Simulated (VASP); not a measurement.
SrGaSnH:

```
Sn Sr Ga H
1.0
     4.48290    0.00000    0.00000
    -2.24145    3.88231    0.00000
     0.00000    0.00000    5.19120
Sn Sr Ga H
1 1 1 1
Cartesian
  0.0000 2.5882 2.3469
  0.0000 0.0000 0.0000
  2.2415 1.2941 3.1178
  2.2415 1.2941 4.8621
```

* Program: VASP 6.6.1
* Task: relaxation of cell and atoms
* Functional: r2SCAN
* Potentials or basis: VASP PAW PBE potentials, release 64 (Sn_d, Sr_sv, Ga_d, H)
* Cutoff: 600 eV
* k mesh: 7 × 7 × 5
* Occupations: gaussian, width 0.05 eV
* Spin: no spin polarisation

At the start: pressure -1.1 GPa; volume 22.59 Å³/atom.

Task: How do energy, volume and symmetry change on relaxing?

Result: Over 9 steps the energy falls by 2.4 meV/atom and the volume is 22.11 Å³/atom (-2.1 %); space group P3m1 (No. 156, to 0.05 Å).

Step by step:
| step | energy change (eV) | largest force (eV/Å) | pressure (GPa) | volume (Å³) |
| --- | --- | --- | --- | --- |
| 1 | 0.0000 | 0.1556 | -1.10 | 90.35 |
| 2 | -0.0086 | 0.0616 | 0.03 | 88.33 |
| 3 | -0.0086 | 0.0604 | 0.06 | 88.29 |
| 4 | -0.0090 | 0.0399 | 0.03 | 88.32 |
| 5 | -0.0094 | 0.0306 | -0.01 | 88.40 |
| 6 | -0.0096 | 0.0216 | 0.03 | 88.40 |
| 7 | -0.0096 | 0.0176 | 0.03 | 88.40 |
| 8 | -0.0096 | 0.0189 | 0.01 | 88.40 |
| 9 | -0.0097 | 0.0091 | 0.00 | 88.44 |

Final structure:
```
CELL_PARAMETERS angstrom
4.44993 0.00000 0.00000
-2.22496 3.85375 0.00000
0.00000 0.00000 5.15706
ATOMIC_POSITIONS crystal
Sn 0.33333 0.66667 0.45566
Sr 0.00000 0.00000 0.00211
Ga 0.66667 0.33333 0.59903
H 0.66667 0.33333 0.93250
```

Caveat: the PAW data sets were made with another functional, which shifts forces and pressure a little.

The r2SCAN cell relaxation behind this (4 atoms in its input) took 18 min of wall time on one MPI rank of Intel Xeon Platinum 8488C (Sapphire Rapids). The command was `mpirun -np 1 vasp_std > vasp.out`. The host was shared with other jobs, which can slow a run.
